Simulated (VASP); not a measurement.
# FePSe3 (R-3) in VASP: relaxation of cell and atoms with LDA

Aim: the relaxation of cell and atoms of FePSe3 with LDA.

Program: VASP 6.6.1. These are calculated values, not measurements. Logs are shortened: lines on timing, memory, paths and dates and some standing lists are left out, and cuts for length are marked.

## Step 1: The cell of the first run

The structure is trigonal, space group R-3 (No. 148). The conventional cell has a = 6.166 Å, b = 6.166 Å, c = 19.038 Å, α = 90.00°, β = 90.00°, γ = 120.00°. Fe (site symmetry 3) has 6 Se at 2.40 to 2.41 Å within 3.2 Å. Within 2.9 Å of P (site symmetry 3) lie 1 P at 2.17 Å and 3 Se at 2.35 Å. Se (site symmetry 1) has 1 P at 2.35 Å and 2 Fe at 2.40 to 2.41 Å within 3.1 Å.

## Step 2: Relaxation of cell and atoms, LDA, collinear spin, antiferromagnetic start

Contents of INCAR:

```
SYSTEM = FePSe3
PREC = Accurate
ENCUT = 600
EDIFF = 1E-6
ISMEAR = 0
SIGMA = 0.1
LREAL = .FALSE.
LASPH = .TRUE.
NELM = 150
ALGO = Normal
ISIF = 3
LWAVE = .FALSE.
LCHARG = .FALSE.
ISPIN = 2
MAGMOM = 4 -4 0 0 0 0 0 0 0 0
LORBIT = 11
LMAXMIX = 4
IBRION = 2
NSW = 80
EDIFFG = -0.005
KPAR = 4
```

Contents of KPOINTS:

```
regular mesh
0
G
  6 6 6
  0 0 0
```

Contents of POSCAR:

```
FePSe3
1.0
    3.0830958200      1.7800262016      6.3460730530
   -3.0830958200      1.7800262016      6.3460730530
    0.0000000000     -3.5600524032      6.3460730530
Fe P Se
2 2 6
Direct
    0.1645080000      0.1645080000      0.1645080000
    0.8354920000      0.8354920000      0.8354920000
    0.4429760000      0.4429760000      0.4429760000
    0.5570240000      0.5570240000      0.5570240000
    0.7986000000      0.0457630000      0.4308700000
    0.0457630000      0.4308700000      0.7986000000
    0.4308700000      0.7986000000      0.0457630000
    0.2014000000      0.9542370000      0.5691300000
    0.9542370000      0.5691300000      0.2014000000
    0.5691300000      0.2014000000      0.9542370000
```

Potentials or basis: VASP PAW LDA potentials, release 64 (Fe, P, Se).

On the command line:

```sh
$ cat potpaw_LDA.64/Fe/POTCAR potpaw_LDA.64/P/POTCAR potpaw_LDA.64/Se/POTCAR > POTCAR
$ mpirun -np 4 vasp_std > vasp.out
```

OUTCAR:

```text
SYSTEM = FePSe3
   PREC = Accurate
   ENCUT = 600
   EDIFF = 1E-6
   ISMEAR = 0
   LREAL = .FALSE.
   LASPH = .TRUE.
   NELM = 150
   ISIF = 3
   ISPIN = 2
   LORBIT = 11
   IBRION = 2
   NSW = 80
   EDIFFG = -0.005

 ion  position               nearest neighbor table
   1  0.165  0.165  0.165-   5 2.40   6 2.40   7 2.40   8 2.41  10 2.41   9 2.41
   2  0.835  0.835  0.835-   8 2.40   9 2.40  10 2.40   5 2.41   7 2.41   6 2.41
   3  0.443  0.443  0.443-   4 2.17   7 2.35   6 2.35   5 2.35
   4  0.557  0.557  0.557-   3 2.17  10 2.35   9 2.35   8 2.35
   5  0.799  0.046  0.431-   3 2.35   1 2.40   2 2.41
   6  0.046  0.431  0.799-   3 2.35   1 2.40   2 2.41
   7  0.431  0.799  0.046-   3 2.35   1 2.40   2 2.41
   8  0.201  0.954  0.569-   4 2.35   2 2.40   1 2.41
   9  0.954  0.569  0.201-   4 2.35   2 2.40   1 2.41
  10  0.569  0.201  0.954-   4 2.35   2 2.40   1 2.41

  LATTYP: Found a trigonal (rhomboedric) cell.
 ALAT       =     7.2764425585
 COS(alpha) =     0.6409409893

  Lattice vectors:

 A1 = (   3.0830958200,   1.7800262016,   6.3460730530)
 A2 = (  -3.0830958200,   1.7800262016,   6.3460730530)
 A3 = (   0.0000000000,  -3.5600524032,   6.3460730530)

Analysis of symmetry for initial positions (statically):
=====================================================================
 Subroutine PRICEL returns:
 Original cell was already a primitive cell.

 Routine SETGRP: Setting up the symmetry group for a
 trigonal (rhombohedral) supercell.

 Subroutine GETGRP returns: Found  6 space group operations
 (whereof  6 operations were pure point group operations)
 out of a pool of 12 trial point group operations.

The static configuration has the point symmetry S_6 .

Analysis of symmetry for dynamics (positions and initial velocities):
=====================================================================
 Subroutine PRICEL returns:
 Original cell was already a primitive cell.

 Routine SETGRP: Setting up the symmetry group for a
 trigonal (rhombohedral) supercell.

 Subroutine GETGRP returns: Found  6 space group operations
 (whereof  6 operations were pure point group operations)
 out of a pool of 12 trial point group operations.

The dynamic configuration has the point symmetry S_6 .

Analysis of structural, dynamic, and magnetic symmetry:
=====================================================================
 Subroutine PRICEL returns:
 Original cell was already a primitive cell.

 Routine SETGRP: Setting up the symmetry group for a
 trigonal (rhombohedral) supercell.

 Subroutine GETGRP returns: Found  6 space group operations
[... 144 lines left out ...]
   GGA     = CA    functional components
   LHFCALC =     F    Hartree Fock is set to
   AEXX    =    0.0000 exact exchange contribution
   IVDW    =     0    specifies the selected vdW correction
   LEPSILON=     F    determine dielectric tensor
   LRPA    =     F    only Hartree local field effects (RPA)
 conjugate gradient relaxation of ions
 spin polarized calculation
 Gauss-broadening in eV      SIGMA  =   0.10
  energy-cutoff  :      600.00
  volume of cell :      208.96
 maximum number of plane-waves:      7024
 NGX is ok and might be reduce to    60
   NGX = 29   NGY = 29   NGZ = 29

--------------------------------------- Ionic step        1  -------------------------------------------

 number of electron      61.9999999 magnetization       0.0000000

 number of electron      61.9999999 magnetization      -0.0000000

 Free energy of the ion-electron system (eV)
  ---------------------------------------------------
  ext. energy  EPLUGINS =         0.00000000
  ---------------------------------------------------
  free energy    TOTEN  =       -57.31611112 eV

  energy without entropy =      -57.28492698  energy(sigma->0) =      -57.30051905

 E-fermi :   4.4918     XC(G=0): -10.0342

 val. band max:        4.4820549551   @ k =   0.5000   0.3333  -0.0000
 cond. band min:       4.4930170471   @ k =  -0.1667   0.5000   0.1667
 fundamental gap:      0.0109620919
 Fermi energy:         4.4918445509

 spin component 1

 k-point     1 :       0.0000    0.0000    0.0000
  band No.  band energies     occupation
      1     -11.4868      1.00000
      2      -9.8362      1.00000
      3      -8.8023      1.00000
      4      -8.8023      1.00000
      5      -8.7227      1.00000
      6      -8.7227      1.00000
[... 2044 lines left out ...]
  FREE ENERGIE OF THE ION-ELECTRON SYSTEM (eV)
  ---------------------------------------------------
  free  energy   TOTEN  =       -57.5415330870 eV

  energy  without entropy=      -57.5200518731  energy(sigma->0) =      -57.53079248

[... ionic steps 4 to 30 ...]

--------------------------------------- Ionic step       31  -------------------------------------------

 number of electron      61.9999999 magnetization      -0.0000000

 number of electron      61.9999999 magnetization       0.0000000
[... 89 lines left out ...]
 number of electron      61.9999999 magnetization       0.0000000

 number of electron      61.9999999 magnetization      -0.0000000

 Free energy of the ion-electron system (eV)
  ---------------------------------------------------
  ext. energy  EPLUGINS =         0.00000000
  ---------------------------------------------------
  free energy    TOTEN  =       -57.73036640 eV

  energy without entropy =      -57.70001461  energy(sigma->0) =      -57.71519050

 E-fermi :   6.1734     XC(G=0): -10.9286

 val. band max:        6.1732009814   @ k =  -0.3333  -0.3333   0.1667
 cond. band min:       6.1749456201   @ k =  -0.3333   0.3333   0.3333
 fundamental gap:      0.0017446387
 Fermi energy:         6.1734261764

 spin component 1

 k-point     1 :       0.0000    0.0000    0.0000
  band No.  band energies     occupation
      1     -10.2148      1.00000
      2      -7.7883      1.00000
      3      -7.3573      1.00000
      4      -7.3573      1.00000
      5      -7.2071      1.00000
      6      -7.2071      1.00000
[... 1952 lines left out ...]
  FREE ENERGIE OF THE ION-ELECTRON SYSTEM (eV)
  ---------------------------------------------------
  free  energy   TOTEN  =       -57.7303663988 eV

  energy  without entropy=      -57.7000146078  energy(sigma->0) =      -57.71519050

 reached required accuracy - stopping structural energy minimisation

 total charge

# of ion       s       p       d       tot
------------------------------------------
    1        0.424   0.580   6.556   7.560
    2        0.424   0.580   6.556   7.560
    3        1.080   1.362   0.000   2.442
    4        1.080   1.362   0.000   2.442
    5        1.495   2.253   0.080   3.829
    6        1.495   2.253   0.080   3.829
    7        1.495   2.253   0.080   3.829
    8        1.495   2.253   0.080   3.829
    9        1.495   2.253   0.080   3.829
   10        1.495   2.253   0.080   3.829
--------------------------------------------------
tot         11.980  17.406  13.591  42.976

 magnetization (x)

# of ion       s       p       d       tot
------------------------------------------
    1       -0.000  -0.000   0.000   0.000
    2        0.000   0.000  -0.000  -0.000
    3       -0.000  -0.000   0.000  -0.000
    4        0.000   0.000   0.000   0.000
    5       -0.000  -0.000   0.000  -0.000
    6       -0.000  -0.000   0.000  -0.000
    7       -0.000  -0.000   0.000  -0.000
    8        0.000   0.000  -0.000   0.000
    9        0.000   0.000  -0.000   0.000
   10        0.000   0.000  -0.000   0.000
--------------------------------------------------
tot         -0.000  -0.000   0.000  -0.000
```

It took 74 min on 4 MPI ranks of AMD EPYC 9R45 (Zen 5), shared host; peak memory 0.86 GiB.

Results:

```
Free energy                                           : -57.7304 eV
Relaxed volume                                        : 17.77 Å³/atom
Relaxed cell                                          : a = 6.467 Å, b = 6.467 Å, c = 6.467 Å, α = 56.92°, β = 56.92°, γ = 56.92°
Space group after relaxing (to 0.1 Å)                 : R-3 (No. 148)
Energy gained by relaxing                             : 41.4 meV/atom
Ionic steps                                           : 33
Pressure after relaxing                               : 0.0 GPa
Largest force after relaxing                          : 0.005 eV/Å
Band gap on the k mesh                                : zero (filled and empty bands overlap)
Net moment                                            : 0.00 μB per cell
Valence electrons inside the program's atomic spheres : Fe 7.56; P 2.44; Se 3.83
```

Forces on the atoms (eV/Å):
```
Fe   0.000  0.000  0.004
Fe   0.000  0.000 -0.004
P    0.000  0.000 -0.002
P    0.000  0.000  0.002
Se  -0.001  0.001  0.005
Se   0.002  0.001  0.005
Se   0.000 -0.002  0.005
Se   0.001 -0.001 -0.005
Se  -0.002 -0.001 -0.005
Se   0.000  0.002 -0.005
```

Step by step:
```csv
step,energy change (eV),largest force (eV/Å),pressure (GPa),volume (Å³)
1,0.0000,0.5359,-5.32,208.96
2,-0.0613,0.6970,5.43,188.66
3,-0.2254,0.2571,-0.11,197.55
4,-0.2254,0.2633,-0.03,197.32
5,-0.2380,0.1343,-0.04,196.66
6,-0.2571,0.2890,-0.05,194.67
7,-0.2664,0.2196,-0.13,194.26
8,-0.2877,0.1707,-0.41,193.02
9,-0.3018,0.4606,-0.78,190.44
10,-0.3089,0.4577,-0.71,189.61
11,-0.3289,0.4511,-0.48,187.12
12,-0.3637,0.4442,0.13,182.11
13,-0.3350,0.3863,2.15,171.99
14,-0.3711,0.5024,0.72,179.03
15,-0.3714,0.4855,1.04,177.16
16,-0.3887,0.2056,0.06,176.62
17,-0.3887,0.2055,0.08,176.65
18,-0.3965,0.1633,0.07,176.81
19,-0.4093,0.0668,0.12,177.30
20,-0.4100,0.0746,0.12,177.44
21,-0.4119,0.0382,-0.19,177.86
22,-0.4121,0.0390,-0.27,178.04
23,-0.4135,0.0305,-0.04,177.62
24,-0.4137,0.0277,0.09,177.41
25,-0.4137,0.0272,0.12,177.38
26,-0.4140,0.0192,0.04,177.52
27,-0.4141,0.0225,-0.01,177.59
28,-0.4142,0.0119,0.02,177.61
29,-0.4142,0.0055,0.04,177.62
30,-0.4143,0.0064,-0.03,177.77
31,-0.4143,0.0058,-0.02,177.74
32,-0.4143,0.0056,-0.03,177.72
33,-0.4143,0.0050,0.01,177.67
```

Final structure:
```
Fe P Se
1.0
     3.08186    1.77931    5.40010
    -3.08186    1.77931    5.40010
     0.00000   -3.55863    5.40010
Fe P Se
2 2 6
Direct
  0.16441 0.16441 0.16441
  0.83559 0.83559 0.83559
  0.43329 0.43329 0.43329
  0.56671 0.56671 0.56671
  0.79625 0.03598 0.42042
  0.03598 0.42042 0.79625
  0.42042 0.79625 0.03598
  0.20375 0.96402 0.57958
  0.96402 0.57958 0.20375
  0.57958 0.20375 0.96402
```

Levels at points of the mesh, in eV from the Fermi level:
Spin up:
| k point | band 29 | band 30 | band 31 | band 32 | band 33 | band 34 |
| --- | --- | --- | --- | --- | --- | --- |
| (0.00, 0.00, 0.00) | -0.66 | -0.44 | 0.19 | 0.33 | 0.67 | 1.51 |
| (0.50, 0.00, 0.00) | -0.52 | -0.33 | -0.03 | 0.11 | 0.94 | 1.15 |
| (0.50, 0.50, 0.00) | -0.62 | -0.32 | -0.29 | -0.12 | 0.98 | 1.36 |
| (0.50, 0.50, 0.50) | -0.63 | -0.63 | -0.49 | 0.70 | 0.96 | 0.96 |
Spin down:
| k point | band 28 | band 29 | band 30 | band 31 | band 32 | band 33 | band 34 | band 35 |
| --- | --- | --- | --- | --- | --- | --- | --- | --- |
| (0.00, 0.00, 0.00) | -0.68 | -0.66 | -0.44 | 0.19 | 0.33 | 0.67 | 1.51 | 1.51 |
| (0.50, 0.00, 0.00) | -0.54 | -0.52 | -0.33 | -0.03 | 0.11 | 0.94 | 1.15 | 1.63 |
| (0.50, 0.50, 0.00) | -0.63 | -0.62 | -0.32 | -0.29 | -0.12 | 0.98 | 1.36 | 1.69 |
| (0.50, 0.50, 0.50) | -0.68 | -0.63 | -0.63 | -0.49 | 0.70 | 0.96 | 0.96 | 0.98 |

Caveat: the moments typed at the start vanished in this run.
